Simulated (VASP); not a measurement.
# ScZn (Pm-3m) in VASP: notebook, part 2 of 2

VASP 6.6.1. The steps go on from the part before.

## 3. Electric field gradients, PBEsol (18.61 Å³/atom)

This run uses another cell than the first one, of 18.61 Å³/atom.

File INCAR:

```
SYSTEM = ScZn
PREC = Accurate ; ENCUT = 520
EDIFF = 1E-8 ; ISMEAR = -1
SIGMA = 0.03 ; LREAL = .FALSE.
LASPH = .TRUE. ; NELM = 100
ALGO = Normal ; ISIF = 2
LWAVE = .FALSE. ; LCHARG = .FALSE.
GGA = PS ; LEFG = .TRUE.
NBANDS = 18
```

File KPOINTS:

```
regular mesh
0
G
  10 10 10
  0 0 0
```

File POSCAR:

```
ScZn
1.0
    3.3387959029      0.0000000000      0.0000000000
    0.0000000000      3.3387959029      0.0000000000
    0.0000000000      0.0000000000      3.3387959029
Sc Zn
1 1
Direct
    0.0000000000      0.0000000000      0.0000000000
    0.5000000000      0.5000000000      0.5000000000
```

Potentials or basis: VASP PAW PBE potentials, release 64 (Sc_sv, Zn).

Command:

```
> cat potpaw_PBE.64/Sc_sv/POTCAR potpaw_PBE.64/Zn/POTCAR > POTCAR
> mpirun -np 1 vasp_std > vasp.out
```

OUTCAR:

```text
SYSTEM = ScZn
   PREC = Accurate
   ENCUT = 520
   EDIFF = 1E-8
   ISMEAR = -1
   LREAL = .FALSE.
   LASPH = .TRUE.
   NELM = 100
   ISIF = 2
   GGA = PS

 ion  position               nearest neighbor table
   1  0.000  0.000  0.000-   2 2.89   2 2.89   2 2.89   2 2.89   2 2.89   2 2.89   2 2.89   2 2.89

   2  0.500  0.500  0.500-   1 2.89   1 2.89   1 2.89   1 2.89   1 2.89   1 2.89   1 2.89   1 2.89

  LATTYP: Found a simple cubic cell.
 ALAT       =     3.3387959029

  Lattice vectors:

 A1 = (   3.3387959029,   0.0000000000,   0.0000000000)
 A2 = (   0.0000000000,   3.3387959029,   0.0000000000)
 A3 = (   0.0000000000,   0.0000000000,   3.3387959029)

Analysis of symmetry for initial positions (statically):
=====================================================================
 Subroutine PRICEL returns:
 Original cell was already a primitive cell.

 Routine SETGRP: Setting up the symmetry group for a
 simple cubic supercell.

 Subroutine GETGRP returns: Found 48 space group operations
 (whereof 48 operations were pure point group operations)
 out of a pool of 48 trial point group operations.

The static configuration has the point symmetry O_h .

Analysis of symmetry for dynamics (positions and initial velocities):
=====================================================================
 Subroutine PRICEL returns:
 Original cell was already a primitive cell.

 Routine SETGRP: Setting up the symmetry group for a
 simple cubic supercell.

 Subroutine GETGRP returns: Found 48 space group operations
 (whereof 48 operations were pure point group operations)
 out of a pool of 48 trial point group operations.

The dynamic configuration has the point symmetry O_h .

 Subroutine INISYM returns: Found 48 space group operations
 (whereof 48 operations are pure point group operations),
 and found     1 'primitive' translations

----------------------------------------------------------------------------------------

                                     Primitive cell

  volume of cell :      37.2194

  direct lattice vectors                    reciprocal lattice vectors
     3.338795903  0.000000000  0.000000000     0.299509173  0.000000000  0.000000000
     0.000000000  3.338795903  0.000000000     0.000000000  0.299509173  0.000000000
     0.000000000  0.000000000  3.338795903     0.000000000  0.000000000  0.299509173

  length of vectors
     3.338795903  3.338795903  3.338795903     0.299509173  0.299509173  0.299509173

  position of ions in fractional coordinates (direct lattice)
     0.000000000  0.000000000  0.000000000
     0.500000000  0.500000000  0.500000000

  ion indices of the primitive-cell ions
   primitive index   ion index
                 1           1
                 2           2

----------------------------------------------------------------------------------------

 KPOINTS: regular mesh

Automatic generation of k-mesh.
 Grid dimensions read from file:
 generate k-points for:   10   10   10

[... 70 lines left out ...]
   ISYM   =      2    0-nonsym 1-usesym 2-fastsym
   POTIM  = 0.5000    time-step for ionic-motion
   TEBEG  =    0.0;   TEEND  =   0.0 temperature during run
   PSTRESS=    0.0 pullay stress
   NELECT =      23.0000    total number of electrons
   NUPDOWN=      -1.0000    fix difference up-down
   EMIN   =  10.00;   EMAX   =-10.00  energy-range for DOS
   EFERMI =   0.00;   METHOD = LEGACY
   ISMEAR =    -1;   SIGMA  =   0.03  broadening in eV -4-tet -1-fermi 0-gaus
   EFERMI_NEDOS =   21; number of points for ismear=-14 and -15
   IALGO  =     38    algorithm
   IMIX   =      4    mixing-type and parameters
     AMIX     =   0.40;   BMIX     =  1.00
     AMIX_MAG =   1.60;   BMIX_MAG =  1.00
  volume/ion in A,a.u.               =      18.61       125.58
  Fermi-wavevector in a.u.,A,eV,Ry     =   1.394422  2.635076 26.455342  1.944413
  Thomas-Fermi vector in A             =   2.517973
   LORBIT       =      0    0 simple, 1 ext, 2 COOP (PROOUT), +10 PAW based schemes
   GGA     = PS    functional components
   LHFCALC =     F    Hartree Fock is set to
   AEXX    =    0.0000 exact exchange contribution
   IVDW    =     0    specifies the selected vdW correction
   LEPSILON=     F    determine dielectric tensor
   LRPA    =     F    only Hartree local field effects (RPA)
 non-spin polarized calculation
  energy-cutoff  :      520.00
  volume of cell :       37.22
 maximum number of plane-waves:      1024
 NGX is ok and might be reduce to    28
   NGX = 13   NGY = 13   NGZ = 13

 number of electron      22.9999993 magnetization

 Free energy of the ion-electron system (eV)
  ---------------------------------------------------
  ext. energy  EPLUGINS =         0.00000000
  ---------------------------------------------------
  free energy    TOTEN  =        -8.95430175 eV

  energy without entropy =       -8.94840056  energy(sigma->0) =       -8.95135115

 E-fermi :   3.5886     XC(G=0): -10.9785

 val. band max:        3.5848928624   @ k =   0.5000   0.3000   0.1000
 cond. band min:       3.6023927024   @ k =   0.1000   0.0000   0.0000
 fundamental gap:      0.0174998401
 Fermi energy:         3.5885854546

 k-point     1 :       0.0000    0.0000    0.0000
  band No.  band energies     occupation
      1     -45.8608      2.00000
      2     -24.4953      2.00000
      3     -24.4953      2.00000
      4     -24.4953      2.00000
      5      -4.0729      2.00000
      6      -3.5640      2.00000
[... 481 lines left out ...]
      5      -3.4738      2.00000
      6      -3.4236      2.00000
[... 10 lines left out ...]
     17      10.5807      0.00000
     18      10.9719      0.00000

 [... further k-points ...]

------------------------ aborting loop because EDIFF is reached ----------------------------------------

  FORCE on cell =-STRESS in cart. coord.  units (eV):
  Direction    XX          YY          ZZ          XY          YZ          ZX
  --------------------------------------------------------------------------------------
  -------------------------------------------------------------------------------------
  Total       -0.5608769     -0.5608769     -0.5608769      0.0000000     -0.0000000      0.0000000
  in kB      -24.1439607    -24.1439607    -24.1439607      0.0000000     -0.0000000      0.0000000
  external PRESSURE =     -24.1439607 kB  Pullay stress =       0.0000000 kB

 VOLUME and BASIS-vectors are now :
 -----------------------------------------------------------------------------
  energy-cutoff  :      520.00
  volume of cell :       37.22
      direct lattice vectors                 reciprocal lattice vectors
     3.338795903  0.000000000  0.000000000     0.299509173  0.000000000  0.000000000
     0.000000000  3.338795903  0.000000000     0.000000000  0.299509173  0.000000000
     0.000000000  0.000000000  3.338795903     0.000000000  0.000000000  0.299509173

 POSITION                                       TOTAL-FORCE (eV/Angst)
 -----------------------------------------------------------------------------------
      0.00000      0.00000      0.00000         0.000000      0.000000      0.000000
      1.66940      1.66940      1.66940         0.000000      0.000000      0.000000
 -----------------------------------------------------------------------------------
    total drift:                                0.000000      0.000000      0.000000

  FREE ENERGIE OF THE ION-ELECTRON SYSTEM (eV)
  ---------------------------------------------------
  free  energy   TOTEN  =        -8.9543017463 eV

  energy  without entropy=       -8.9484005562  energy(sigma->0) =       -8.95135115

 Electric field gradients (V/A^2)
---------------------------------------------------------------------
 ion       V_xx      V_yy      V_zz      V_xy      V_xz      V_yz
---------------------------------------------------------------------
   1      -0.000    -0.000    -0.000     0.000    -0.000     0.000
   2      -0.000    -0.000     0.000    -0.000    -0.000    -0.000
---------------------------------------------------------------------

 Electric field gradients after diagonalization (V/A^2)
 (convention: |V_zz| > |V_xx| > |V_yy|)
----------------------------------------------------------------------
 ion       V_xx      V_yy      V_zz     asymmetry (V_yy - V_xx)/ V_zz
----------------------------------------------------------------------
   1      -0.000    -0.000    -0.000      -0.144
   2      -0.000    -0.000     0.000       0.200
----------------------------------------------------------------------

           NMR quadrupolar parameters

 Cq : quadrupolar parameter    Cq=e*Q*V_zz/h
 eta: asymmetry parameters     (V_yy - V_xx)/ V_zz
 Q  : nuclear electric quadrupole moment in mb (millibarn)
----------------------------------------------------------------------
 ion       Cq(MHz)       eta       Q (mb)
----------------------------------------------------------------------
   1      -0.000      -0.144       1.000
   2       0.000       0.200       1.000
----------------------------------------------------------------------
```

stdout:

```text
POSCAR found type information on POSCAR ScZn
 POSCAR found :  2 types and       2 ions
 scaLAPACK will be used
 -----------------------------------------------------------------------------
|                                                                             |
|                                                                             |
|     You enforced a specific xc type in the INCAR file but a different       |
|     I HOPE YOU KNOW WHAT YOU ARE DOING!                                     |
|                                                                             |
 -----------------------------------------------------------------------------

 LDA part: xc-table for (Slater+PW92), standard interpolation
 POSCAR, INCAR and KPOINTS ok, starting setup
 FFT: planning ... GRIDC
 FFT: planning ... GRID_SOFT
 FFT: planning ... GRID
 WAVECAR not read
 entering main loop
ion   1

ion   2
```

Run time: 42 s. Hardware: 1 thread of Intel Xeon Platinum 8259CL at 2.50GHz (Skylake/Cascade Lake), shared host; peak memory 0.18 GiB.

What came out:

- Free energy: -8.9543 eV
- Pressure: -2.4 GPa
- Band gap on the k mesh: zero (an odd number of electrons rules out a gap without spin polarisation)
- Largest electric field gradient by atom: under 0.05 V/Å² on every atom

Caveat: the PAW data sets were made with another functional, which shifts forces and pressure a little.

## 4. Electric field gradients, PBEsol (19.17 Å³/atom)

This run uses another cell than the first one, of 19.17 Å³/atom.

File INCAR:

```
SYSTEM = ScZn
ALGO = Normal ; EDIFF = 1E-8
ENCUT = 520 ; GGA = PS
ISIF = 2 ; ISMEAR = -1
LASPH = .TRUE. ; LCHARG = .FALSE.
LEFG = .TRUE. ; LREAL = .FALSE.
LWAVE = .FALSE. ; NBANDS = 18
NELM = 100 ; PREC = Accurate
SIGMA = 0.03
```

File KPOINTS:

```
k-points
0
G
  10 10 10
  0 0 0
```

File POSCAR:

```
ScZn
1.0
    3.3721860770      0.0000000000      0.0000000000
    0.0000000000      3.3721860770      0.0000000000
    0.0000000000      0.0000000000      3.3721860770
Sc Zn
1 1
Direct
    0.0000000000      0.0000000000      0.0000000000
    0.5000000000      0.5000000000      0.5000000000
```

Potentials or basis: VASP PAW PBE potentials, release 64 (Sc_sv, Zn).

Command:

```
> cat potpaw_PBE.64/Sc_sv/POTCAR potpaw_PBE.64/Zn/POTCAR > POTCAR
> mpirun -np 1 vasp_std > vasp.out
```

OUTCAR:

```text
SYSTEM = ScZn
   EDIFF = 1E-8
   ENCUT = 520
   GGA = PS
   ISIF = 2
   ISMEAR = -1
   LASPH = .TRUE.
   LREAL = .FALSE.
   NELM = 100
   PREC = Accurate

 ion  position               nearest neighbor table
   1  0.000  0.000  0.000-   2 2.92   2 2.92   2 2.92   2 2.92   2 2.92   2 2.92   2 2.92   2 2.92

   2  0.500  0.500  0.500-   1 2.92   1 2.92   1 2.92   1 2.92   1 2.92   1 2.92   1 2.92   1 2.92

  LATTYP: Found a simple cubic cell.
 ALAT       =     3.3721860770

  Lattice vectors:

 A1 = (   3.3721860770,   0.0000000000,   0.0000000000)
 A2 = (   0.0000000000,   3.3721860770,   0.0000000000)
 A3 = (   0.0000000000,   0.0000000000,   3.3721860770)

Analysis of symmetry for initial positions (statically):
=====================================================================
 Subroutine PRICEL returns:
 Original cell was already a primitive cell.

 Routine SETGRP: Setting up the symmetry group for a
 simple cubic supercell.

 Subroutine GETGRP returns: Found 48 space group operations
 (whereof 48 operations were pure point group operations)
 out of a pool of 48 trial point group operations.

The static configuration has the point symmetry O_h .

Analysis of symmetry for dynamics (positions and initial velocities):
=====================================================================
 Subroutine PRICEL returns:
 Original cell was already a primitive cell.

 Routine SETGRP: Setting up the symmetry group for a
 simple cubic supercell.

 Subroutine GETGRP returns: Found 48 space group operations
 (whereof 48 operations were pure point group operations)
 out of a pool of 48 trial point group operations.

The dynamic configuration has the point symmetry O_h .

[... 157 lines left out ...]
      3     -24.7610      2.00000
      4     -24.7610      2.00000
      5      -4.1294      2.00000
      6      -3.6830      2.00000
[... 481 lines left out ...]
      5      -3.5998      2.00000
      6      -3.5500      2.00000
[... 10 lines left out ...]
     17      10.1808      0.00000
     18      10.5897      0.00000

 [... further k-points ...]

------------------------ aborting loop because EDIFF is reached ----------------------------------------

  FORCE on cell =-STRESS in cart. coord.  units (eV):
  Direction    XX          YY          ZZ          XY          YZ          ZX
  --------------------------------------------------------------------------------------
  -------------------------------------------------------------------------------------
  Total       -1.0676299     -1.0676299     -1.0676299      0.0000000     -0.0000000     -0.0000000
  in kB      -44.6063545    -44.6063545    -44.6063545      0.0000000     -0.0000000     -0.0000000
  external PRESSURE =     -44.6063545 kB  Pullay stress =       0.0000000 kB

 VOLUME and BASIS-vectors are now :
 -----------------------------------------------------------------------------
  energy-cutoff  :      520.00
  volume of cell :       38.35
      direct lattice vectors                 reciprocal lattice vectors
     3.372186077  0.000000000  0.000000000     0.296543541  0.000000000  0.000000000
     0.000000000  3.372186077  0.000000000     0.000000000  0.296543541  0.000000000
     0.000000000  0.000000000  3.372186077     0.000000000  0.000000000  0.296543541

 POSITION                                       TOTAL-FORCE (eV/Angst)
 -----------------------------------------------------------------------------------
      0.00000      0.00000      0.00000         0.000000      0.000000      0.000000
      1.68609      1.68609      1.68609         0.000000      0.000000      0.000000
 -----------------------------------------------------------------------------------
    total drift:                                0.000000      0.000000      0.000000

  FREE ENERGIE OF THE ION-ELECTRON SYSTEM (eV)
  ---------------------------------------------------
  free  energy   TOTEN  =        -8.9302546041 eV

  energy  without entropy=       -8.9244970293  energy(sigma->0) =       -8.92737582

 Electric field gradients (V/A^2)
---------------------------------------------------------------------
 ion       V_xx      V_yy      V_zz      V_xy      V_xz      V_yz
---------------------------------------------------------------------
   1       0.000     0.000    -0.000     0.000     0.000     0.000
   2       0.000    -0.000     0.000     0.000     0.000     0.000
---------------------------------------------------------------------

 Electric field gradients after diagonalization (V/A^2)
 (convention: |V_zz| > |V_xx| > |V_yy|)
----------------------------------------------------------------------
 ion       V_xx      V_yy      V_zz     asymmetry (V_yy - V_xx)/ V_zz
----------------------------------------------------------------------
   1      -0.000     0.000     0.000       0.220
   2       0.000    -0.000     0.000      -0.295
----------------------------------------------------------------------

           NMR quadrupolar parameters

 Cq : quadrupolar parameter    Cq=e*Q*V_zz/h
 eta: asymmetry parameters     (V_yy - V_xx)/ V_zz
 Q  : nuclear electric quadrupole moment in mb (millibarn)
----------------------------------------------------------------------
 ion       Cq(MHz)       eta       Q (mb)
----------------------------------------------------------------------
   1       0.000       0.220       1.000
   2       0.000      -0.295       1.000
----------------------------------------------------------------------
```

It took 48 s on 1 thread of Intel Xeon Platinum 8259CL at 2.50GHz (Skylake/Cascade Lake), shared host; peak memory 0.18 GiB.

Results:

| Item | Value |
| --- | --- |
| Free energy | -8.9303 eV |
| Pressure | -4.5 GPa |
| Band gap on the k mesh | zero (an odd number of electrons rules out a gap without spin polarisation) |
| Largest electric field gradient by atom | under 0.05 V/Å² on every atom |

Levels at points of the mesh, in eV from the Fermi level:
```
           k point  band 9  band 10  band 11  band 12  band 13  band 14  band 15  band 16
(0.00, 0.00, 0.00)   -6.82    -6.82     0.08     0.08     2.82     2.82     2.82     5.30
(0.50, 0.00, 0.00)   -6.79    -4.40    -3.58     0.36     1.18     1.18     2.85     3.77
(0.50, 0.50, 0.00)   -6.65    -3.52    -0.60    -0.60     0.20     2.05     2.05     3.52
(0.50, 0.50, 0.50)   -6.65    -1.63    -1.63    -1.63     0.68     3.58     3.58     4.85
```

Caveat: the cell stands under tension; the PAW data sets were made with another functional, which shifts forces and pressure a little.

## 5. Overview

| cell | gap on the mesh (eV) | pressure (GPa) |
| --- | --- | --- |
| a = 3.305 Å, 2 atoms | none | 0.0 |
| a = 3.339 Å, 2 atoms | none | -2.4 |
| a = 3.372 Å, 2 atoms | none | -4.5 |

Alike in all rows: task electric field gradients; level PBEsol; potentials or basis VASP PAW PBE potentials, release 64 (Sc_sv, Zn); no spin polarisation; k mesh 10 × 10 × 10; cutoff (eV) 520; smearing fermi-dirac 0.03 eV.

Caveats: the PAW data sets were made with another functional, which shifts forces and pressure a little; the cell stands under tension (at least some runs).

Absolute energies hang on the potentials; compare differences alone.
